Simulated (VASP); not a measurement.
# TiHg in VASP: notebook

TiHg is run at these levels: r2SCAN, r2SCAN+D3(BJ); tasks: single point.

Everything below comes from runs of VASP 6.6.1. Logs are shortened: lines on timing, memory, paths and dates and some standing lists are left out, and cuts for length are marked.

## 1. The cell of the first run

The structure is tetragonal, space group P4/mmm (No. 123). The conventional cell has a = 3.015 Å, b = 3.015 Å, c = 4.062 Å, α = 90.00°, β = 90.00°, γ = 90.00°. Ti (site symmetry 4/mmm) has 8 Hg at 2.94 Å and 4 Ti at 3.01 Å within 3.9 Å. Hg (site symmetry 4/mmm) has 8 Ti at 2.94 Å and 4 Hg at 3.01 Å within 3.9 Å.

## 2. Single point, r2SCAN (biaxial strain in the a-b plane: +1.0 %, then relaxed in part)

Contents of POSCAR:

```
TiHg
1.0
    3.0147545433      0.0000000000      0.0000000000
    0.0000000000      3.0147545433      0.0000000000
    0.0000000000      0.0000000000      4.0618509399
Ti Hg
1 1
Direct
    0.5000000000      0.5000000000      0.5000000000
    0.0000000000      0.0000000000      0.0000000000
```

Contents of INCAR.step1:

```
PREC = Accurate
ENCUT = 520
ISMEAR = 0
SIGMA = 0.1
LREAL = F
LASPH = T
NELM = 60
NBANDS = 19
GGA = PE
ALGO = Normal
EDIFF = 1E-4
LWAVE = T
LCHARG = F
```

Contents of INCAR.step2:

```
PREC = Accurate
ENCUT = 520
EDIFF = 1E-7
ISMEAR = 0
SIGMA = 0.1
LREAL = F
LASPH = T
NELM = 60
ALGO = Normal
ISIF = 2
LWAVE = F
LCHARG = T
METAGGA = R2SCAN
LMIXTAU = T
LELF = T
LVHAR = T
NBANDS = 19
ISTART = 1
```

Contents of KPOINTS:

```
regular mesh
0
Gamma
  14 14 10
```

Potentials or basis: VASP PAW PBE potentials, release 64 (Ti_sv, Hg).

Started as:

```console
> cat potpaw_PBE.64/Ti_sv/POTCAR potpaw_PBE.64/Hg/POTCAR > POTCAR
> cp INCAR.step1 INCAR
> mpirun -np 1 vasp_std > vasp.out
> cp INCAR.step2 INCAR
> mpirun -np 1 vasp_std > vasp.out
```

OUTCAR:

```text
PREC = Accurate
   ENCUT = 520
   EDIFF = 1E-7
   ISMEAR = 0
   LREAL = F
   LASPH = T
   NELM = 60
   ISIF = 2
   METAGGA = R2SCAN
   ISTART = 1

 ion  position               nearest neighbor table
   1  0.500  0.500  0.500-   2 2.94   2 2.94   2 2.94   2 2.94   2 2.94   2 2.94   2 2.94   2 2.94

   2  0.000  0.000  0.000-   1 2.94   1 2.94   1 2.94   1 2.94   1 2.94   1 2.94   1 2.94   1 2.94

  LATTYP: Found a simple tetragonal cell.
 ALAT       =     3.0147545433
 C/A-ratio  =     1.3473239302

  Lattice vectors:

 A1 = (   3.0147545433,   0.0000000000,   0.0000000000)
 A2 = (   0.0000000000,   3.0147545433,   0.0000000000)
 A3 = (   0.0000000000,   0.0000000000,   4.0618509399)

Analysis of symmetry for initial positions (statically):
=====================================================================
 Subroutine PRICEL returns:
 Original cell was already a primitive cell.

 Routine SETGRP: Setting up the symmetry group for a
 simple tetragonal supercell.

 Subroutine GETGRP returns: Found 16 space group operations
 (whereof 16 operations were pure point group operations)
 out of a pool of 16 trial point group operations.

The static configuration has the point symmetry D_4h.

Analysis of symmetry for dynamics (positions and initial velocities):
=====================================================================
 Subroutine PRICEL returns:
 Original cell was already a primitive cell.

 Routine SETGRP: Setting up the symmetry group for a
 simple tetragonal supercell.

 Subroutine GETGRP returns: Found 16 space group operations
 (whereof 16 operations were pure point group operations)
 out of a pool of 16 trial point group operations.

The dynamic configuration has the point symmetry D_4h.

 Subroutine INISYM returns: Found 16 space group operations
 (whereof 16 operations are pure point group operations),
 and found     1 'primitive' translations

----------------------------------------------------------------------------------------

                                     Primitive cell

  volume of cell :      36.9171

  direct lattice vectors                    reciprocal lattice vectors
     3.014754543  0.000000000  0.000000000     0.331701963  0.000000000  0.000000000
     0.000000000  3.014754543  0.000000000     0.000000000  0.331701963  0.000000000
     0.000000000  0.000000000  4.061850940     0.000000000  0.000000000  0.246193180

  length of vectors
     3.014754543  3.014754543  4.061850940     0.331701963  0.331701963  0.246193180

  position of ions in fractional coordinates (direct lattice)
     0.500000000  0.500000000  0.500000000
     0.000000000  0.000000000  0.000000000

  ion indices of the primitive-cell ions
   primitive index   ion index
                 1           1
                 2           2

----------------------------------------------------------------------------------------

 KPOINTS: regular mesh

Automatic generation of k-mesh.
 Grid dimensions read from file:
 generate k-points for:   14   14   10

 Generating k-lattice:

  Cartesian coordinates                     Fractional coordinates (reciprocal lattice)
     0.023692997  0.000000000  0.000000000     0.071428571  0.000000000  0.000000000
     0.000000000  0.023692997  0.000000000     0.000000000  0.071428571  0.000000000
     0.000000000  0.000000000  0.024619318     0.000000000  0.000000000  0.100000000

  Length of vectors
     0.023692997  0.023692997  0.024619318

  Shift w.r.t. Gamma in fractional coordinates (k-lattice)
     0.000000000  0.000000000  0.000000000

 Subroutine IBZKPT returns following result:
 ===========================================

 Found    216 irreducible k-points:

 Following reciprocal coordinates:
            Coordinates               Weight
  0.000000  0.000000  0.000000      1.000000
  0.071429  0.000000  0.000000      4.000000
  0.142857  0.000000  0.000000      4.000000
  0.214286  0.000000  0.000000      4.000000
  0.285714  0.000000  0.000000      4.000000
  0.357143  0.000000  0.000000      4.000000
[... 16 lines left out ...]
  0.285714  0.214286  0.000000      8.000000
  0.357143  0.214286  0.000000      8.000000
 [... further k-points ...]
   k-points           NKPTS =    216   k-points in BZ     NKDIM =    216   number of bands    NBANDS=     19
   number of dos      NEDOS =    301   number of ions     NIONS =      2
   total plane-waves  NPLWV =  17280
   dimension x,y,z NGX =    24 NGY =   24 NGZ =   30
   dimension x,y,z NGXF=    48 NGYF=   48 NGZF=   60
   ions per type =               1   1
   NGX,Y,Z   is equivalent  to a cutoff of  13.23, 13.23, 12.28 a.u.
   NGXF,Y,Z  is equivalent  to a cutoff of  26.47, 26.47, 24.56 a.u.
 SYSTEM =  unknown system
   PREC   = accura    normal or accurate (medium, high low for compatibility)
   ISTART =      1    job   : 0-new  1-cont  2-samecut
   ICHARG =      0    charge: 1-file 2-atom 10-const
   ISPIN  =      1    spin polarized calculation?
   LNONCOLLINEAR =      F non collinear calculations
   LSORBIT =      F    spin-orbit coupling
   LASPH  =      T    aspherical Exc in radial PAW
   ENCUT  =  520.0 eV  38.22 Ry    6.18 a.u.   5.61  5.61  7.55*2*pi/ulx,y,z
   NELM   =     60;   NELMIN=  2; NELMDL=  0     # of ELM steps
   EDIFF  = 0.1E-06   stopping-criterion for ELM
   LREAL  =      F    real-space projection
   EDIFFG = 0.1E-05   stopping-criterion for IOM
   NSW    =      0    number of steps for IOM
   IBRION =     -1    ionic relax: 0-MD 1-quasi-New 2-CG
   NFREE  =      0    steps in history (QN), initial steepest desc. (CG)
   ISIF   =      2    stress and relaxation
   ISYM   =      2    0-nonsym 1-usesym 2-fastsym
   POTIM  = 0.5000    time-step for ionic-motion
   TEBEG  =    0.0;   TEEND  =   0.0 temperature during run
   PSTRESS=    0.0 pullay stress
   NELECT =      24.0000    total number of electrons
   NUPDOWN=      -1.0000    fix difference up-down
   EMIN   =  10.00;   EMAX   =-10.00  energy-range for DOS
   EFERMI =   0.00;   METHOD = LEGACY
   ISMEAR =     0;   SIGMA  =   0.10  broadening in eV -4-tet -1-fermi 0-gaus
   EFERMI_NEDOS =   21; number of points for ismear=-14 and -15
   IALGO  =     38    algorithm
   IMIX   =      4    mixing-type and parameters
     AMIX     =   0.40;   BMIX     =  1.00
     AMIX_MAG =   1.60;   BMIX_MAG =  1.00
  volume/ion in A,a.u.               =      18.46       124.56
  Fermi-wavevector in a.u.,A,eV,Ry     =   1.418195  2.680000 27.365085  2.011277
  Thomas-Fermi vector in A             =   2.539346
   LORBIT       =      0    0 simple, 1 ext, 2 COOP (PROOUT), +10 PAW based schemes
   METAGGA = R2SCAN    functional components
   LHFCALC =     F    Hartree Fock is set to
   AEXX    =    0.0000 exact exchange contribution
   IVDW    =     0    specifies the selected vdW correction
   LEPSILON=     F    determine dielectric tensor
   LRPA    =     F    only Hartree local field effects (RPA)
 non-spin polarized calculation
 Gauss-broadening in eV      SIGMA  =   0.10
  energy-cutoff  :      520.00
  volume of cell :       36.92
 maximum number of plane-waves:      1015
 NGX is ok and might be reduce to    24
   NGX = 11   NGY = 11   NGZ = 15

 number of electron      24.0000002 magnetization

 Free energy of the ion-electron system (eV)
  ---------------------------------------------------
  ext. energy  EPLUGINS =         0.00000000
  ---------------------------------------------------
  free energy    TOTEN  =       -62.41347531 eV

  energy without entropy =      -62.40145331  energy(sigma->0) =      -62.40746431

 E-fermi :   6.3303     XC(G=0): -12.6939

 val. band max:        6.3264041177   @ k =   0.2857   0.1429   0.3000
 cond. band min:       6.3592338560   @ k =   0.2857   0.0714   0.1000
 fundamental gap:      0.0328297383
 Fermi energy:         6.3303259861

 k-point     1 :       0.0000    0.0000    0.0000
  band No.  band energies     occupation
      1     -53.1701      2.00000
      2     -28.5641      2.00000
      3     -28.1516      2.00000
      4     -28.1516      2.00000
      5      -3.4775      2.00000
      6      -2.6592      2.00000
[... 11 lines left out ...]
     18      15.3884      0.00000
     19      15.3884      0.00000

 k-point     2 :       0.0714    0.0000    0.0000
  band No.  band energies     occupation
      1     -53.1687      2.00000
      2     -28.5628      2.00000
      3     -28.1652      2.00000
      4     -28.1505      2.00000
      5      -3.3685      2.00000
      6      -2.6098      2.00000
[... 11 lines left out ...]
     18      14.9145      0.00000
     19      15.5972      0.00000

 k-point     3 :       0.1429    0.0000    0.0000
  band No.  band energies     occupation
      1     -53.1648      2.00000
      2     -28.5591      2.00000
      3     -28.2032      2.00000
      4     -28.1475      2.00000
      5      -3.0849      2.00000
      6      -2.4291      2.00000
[... 11 lines left out ...]
     18      14.4740      0.00000
     19      16.1887      0.00000

 k-point     4 :       0.2143    0.0000    0.0000
  band No.  band energies     occupation
      1     -53.1592      2.00000
      2     -28.5539      2.00000
      3     -28.2577      2.00000
      4     -28.1431      2.00000
      5      -2.7932      2.00000
      6      -1.9941      2.00000
[... 11 lines left out ...]
     18      14.3361      0.00000
     19      17.0864      0.00000

 k-point     5 :       0.2857    0.0000    0.0000
  band No.  band energies     occupation
      1     -53.1530      2.00000
      2     -28.5481      2.00000
      3     -28.3178      2.00000
      4     -28.1382      2.00000
      5      -2.6064      2.00000
      6      -1.7578      2.00000
[... 11 lines left out ...]
     18      14.2840      0.00000
     19      18.2118      0.00000
[... 334 lines left out ...]
      2     -28.5321      2.00000
      3     -28.4146      2.00000
      4     -28.1782      2.00000
      5      -1.9748      2.00000
      6      -1.9649      2.00000
[... 11 lines left out ...]
     18      15.4899      0.00000
     19      16.7156      0.00000

 k-point    22 :       0.2143    0.2143    0.0000
  band No.  band energies     occupation
      1     -53.1485      2.00000
      2     -28.5431      2.00000
      3     -28.2509      2.00000
      4     -28.2427      2.00000
      5      -1.8616      2.00000
      6      -1.8363      2.00000
[... 11 lines left out ...]
     18      12.4629      0.00000
     19      15.0156      0.00000

 k-point    23 :       0.2857    0.2143    0.0000
  band No.  band energies     occupation
      1     -53.1424      2.00000
      2     -28.5369      2.00000
      3     -28.3058      2.00000
      4     -28.2403      2.00000
      5      -1.8350      2.00000
      6      -1.6751      2.00000
[... 11 lines left out ...]
     18      13.0146      0.00000
     19      15.1854      0.00000

 k-point    24 :       0.3571    0.2143    0.0000
  band No.  band energies     occupation
      1     -53.1368      2.00000
      2     -28.5313      2.00000
      3     -28.3582      2.00000
      4     -28.2348      2.00000
      5      -1.8682      2.00000
      6      -1.8173      2.00000
[... 11 lines left out ...]
     18      13.7151      0.00000
     19      15.5712      0.00000

 [... further k-points ...]
[... 5 lines left out ...]
  --------------------------------------------------------------------------------------
  -------------------------------------------------------------------------------------
  Total       -0.1322309     -0.1322309      0.1456996      0.0000000      0.0000000      0.0000000
  in kB       -5.7387280     -5.7387280      6.3232599      0.0000000      0.0000000      0.0000000
  external PRESSURE =      -1.7180654 kB  Pullay stress =       0.0000000 kB

 VOLUME and BASIS-vectors are now :
 -----------------------------------------------------------------------------
  energy-cutoff  :      520.00
  volume of cell :       36.92
      direct lattice vectors                 reciprocal lattice vectors
     3.014754543  0.000000000  0.000000000     0.331701963  0.000000000  0.000000000
     0.000000000  3.014754543  0.000000000     0.000000000  0.331701963  0.000000000
     0.000000000  0.000000000  4.061850940     0.000000000  0.000000000  0.246193180

 POSITION                                       TOTAL-FORCE (eV/Angst)
 -----------------------------------------------------------------------------------
      1.50738      1.50738      2.03093         0.000000      0.000000      0.000000
      0.00000      0.00000      0.00000         0.000000      0.000000      0.000000
 -----------------------------------------------------------------------------------
    total drift:                                0.000000      0.000000     -0.000000

  FREE ENERGIE OF THE ION-ELECTRON SYSTEM (eV)
  ---------------------------------------------------
  free  energy   TOTEN  =       -62.4134753094 eV

  energy  without entropy=      -62.4014533080  energy(sigma->0) =      -62.40746431
```

It took 2.9 min on 1 thread of Intel Xeon 6975P-C (Granite Rapids), shared host; peak memory 0.28 GiB.

What came out:

```yaml
Free_energy: -62.4135 eV
Pressure: -0.2 GPa
Band_gap_on_the_k_mesh: zero (bands 12 and 13 overlap by 1.13 eV)
```

Stress tensor (GPa, compression positive):
```
-0.57  0.00  0.00
 0.00 -0.57  0.00
 0.00  0.00  0.63
```

Caveat: the cell differs from its parent crystal (biaxial strain in the a-b plane: +1.0 %, then relaxed in part); the PAW data sets were made with another functional, which shifts forces and pressure a little; spin-orbit coupling is left out, which moves the levels of the heavy elements.

## 3. Single point, r2SCAN (biaxial strain in the a-b plane: +1.0 %)

POSCAR, as its differences from that of step 2:

```diff
@@ -4,3 +4,3 @@
     0.0000000000      3.0147545433      0.0000000000
-    0.0000000000      0.0000000000      4.0618509399
+    0.0000000000      0.0000000000      4.0839708117
 Ti Hg
```

Contents of INCAR.step1:

```
ALGO = Normal ; EDIFF = 1E-4
ENCUT = 520 ; GGA = PE
ISMEAR = 0 ; LASPH = True
LCHARG = False ; LREAL = False
LWAVE = True ; NBANDS = 19
NELM = 80 ; PREC = Accurate
SIGMA = 0.1
```

Contents of INCAR.step2:

```
ALGO = Normal ; EDIFF = 1E-7
ENCUT = 520 ; ISIF = 2
ISMEAR = 0 ; ISTART = 1
LASPH = True ; LCHARG = False
LMIXTAU = True ; LREAL = False
LWAVE = False ; METAGGA = R2SCAN
NBANDS = 19 ; NELM = 80
PREC = Accurate ; SIGMA = 0.1
```

Contents of KPOINTS:

```
k-points
0
Gamma
  14 14 10
```

Potentials or basis: VASP PAW PBE potentials, release 64 (Ti_sv, Hg).

Started as:

```console
> cat potpaw_PBE.64/Ti_sv/POTCAR potpaw_PBE.64/Hg/POTCAR > POTCAR
> cp INCAR.step1 INCAR
> mpirun -np 1 vasp_std > vasp.out
> cp INCAR.step2 INCAR
> mpirun -np 1 vasp_std > vasp.out
```

Wall time 2.8 min (1 thread of Intel Xeon 6975P-C (Granite Rapids), shared host); peak memory 0.28 GiB.

Results (log left out):

```yaml
Free_energy: -62.4138 eV
Pressure: -0.8 GPa
Band_gap_on_the_k_mesh: zero (bands 12 and 13 overlap by 1.13 eV)
```

Stress tensor (GPa, compression positive):
```
-1.11  0.00  0.00
 0.00 -1.11  0.00
 0.00  0.00 -0.28
```

Levels at points of the mesh, in eV from the Fermi level:
```csv
k point,band 9,band 10,band 11,band 12,band 13,band 14,band 15,band 16
"(0.00, 0.00, 0.00)",-7.35,-6.88,-0.54,-0.28,1.07,2.05,2.05,2.80
"(0.50, 0.00, 0.00)",-7.17,-3.86,-3.75,-1.09,-0.37,1.47,1.87,3.66
"(0.50, 0.50, 0.00)",-6.16,-2.17,0.21,0.21,1.22,1.22,1.55,3.23
"(0.00, 0.00, 0.50)",-6.87,-6.81,-4.95,-0.81,0.87,1.33,1.33,2.74
"(0.50, 0.00, 0.50)",-7.24,-3.80,-1.81,-0.99,-0.30,1.92,2.07,2.07
"(0.50, 0.50, 0.50)",-6.16,-2.03,-1.72,-1.72,1.27,1.78,3.23,5.85
```

Caveat: the cell differs from its parent crystal (biaxial strain in the a-b plane: +1.0 %); the PAW data sets were made with another functional, which shifts forces and pressure a little; spin-orbit coupling is left out, which moves the levels of the heavy elements.

## 4. Single point, r2SCAN (biaxial strain in the a-b plane: +2.0 %, then relaxed in part)

Contents of POSCAR:

```
TiHg
1.0
    3.0446035982      0.0000000000      0.0000000000
    0.0000000000      3.0446035982      0.0000000000
    0.0000000000      0.0000000000      4.0089004778
Ti Hg
1 1
Direct
    0.5000000000      0.5000000000      0.5000000000
    0.0000000000      0.0000000000      0.0000000000
```

Contents of INCAR.step1:

```
SYSTEM = TiHg
PREC = Accurate
ENCUT = 520
ISMEAR = 0
SIGMA = 0.1
LREAL = .FALSE.
LASPH = .TRUE.
NELM = 100
NBANDS = 19
GGA = PE
ALGO = Normal
EDIFF = 1E-4
LWAVE = .TRUE.
LCHARG = .FALSE.
```

Contents of INCAR.step2:

```
SYSTEM = TiHg
PREC = Accurate
ENCUT = 520
EDIFF = 1E-6
ISMEAR = 0
SIGMA = 0.1
LREAL = .FALSE.
LASPH = .TRUE.
NELM = 100
ALGO = Normal
ISIF = 2
LWAVE = .FALSE.
LCHARG = .FALSE.
METAGGA = R2SCAN
LMIXTAU = .TRUE.
NBANDS = 19
ISTART = 1
```

Contents of KPOINTS:

```
Automatic mesh
0
G
  14 14 10
  0 0 0
```

Started as:

```console
> cat potpaw_PBE.64/Ti_sv/POTCAR potpaw_PBE.64/Hg/POTCAR > POTCAR
> cp INCAR.step1 INCAR
> mpirun -np 1 vasp_std > vasp.out
> cp INCAR.step2 INCAR
> mpirun -np 1 vasp_std > vasp.out
```

It took 3 min on 1 thread of Intel Xeon 6975P-C (Granite Rapids), shared host; peak memory 0.27 GiB.

The run converged. Its results:

```
Free energy            : -62.4066 eV
Pressure               : -0.8 GPa
Band gap on the k mesh : zero (bands 12 and 13 overlap by 1.06 eV)
```

Stress tensor (GPa, compression positive):
```
-1.57  0.00  0.00
 0.00 -1.57  0.00
 0.00  0.00  0.65
```

Levels at points of the mesh, in eV from the Fermi level:
| k point | band 10 | band 11 | band 12 | band 13 | band 14 | band 15 |
| --- | --- | --- | --- | --- | --- | --- |
| (0.00, 0.00, 0.00) | -6.94 | -0.49 | -0.19 | 1.43 | 2.01 | 2.01 |
| (0.50, 0.00, 0.00) | -3.91 | -3.90 | -0.97 | -0.37 | 1.39 | 1.82 |
| (0.50, 0.50, 0.00) | -2.32 | 0.07 | 0.07 | 1.27 | 1.27 | 1.46 |
| (0.00, 0.00, 0.50) | -6.69 | -4.90 | -0.79 | 1.01 | 1.24 | 1.24 |
| (0.50, 0.00, 0.50) | -3.89 | -1.78 | -1.02 | -0.25 | 1.90 | 2.03 |
| (0.50, 0.50, 0.50) | -2.03 | -1.78 | -1.78 | 1.08 | 1.82 | 3.13 |

Caveat: the cell differs from its parent crystal (biaxial strain in the a-b plane: +2.0 %, then relaxed in part); the PAW data sets were made with another functional, which shifts forces and pressure a little; spin-orbit coupling is left out, which moves the levels of the heavy elements.

[end of part 1 of 2]

The gap in the log of VASP goes by the Fermi energy; the results here count the filled bands.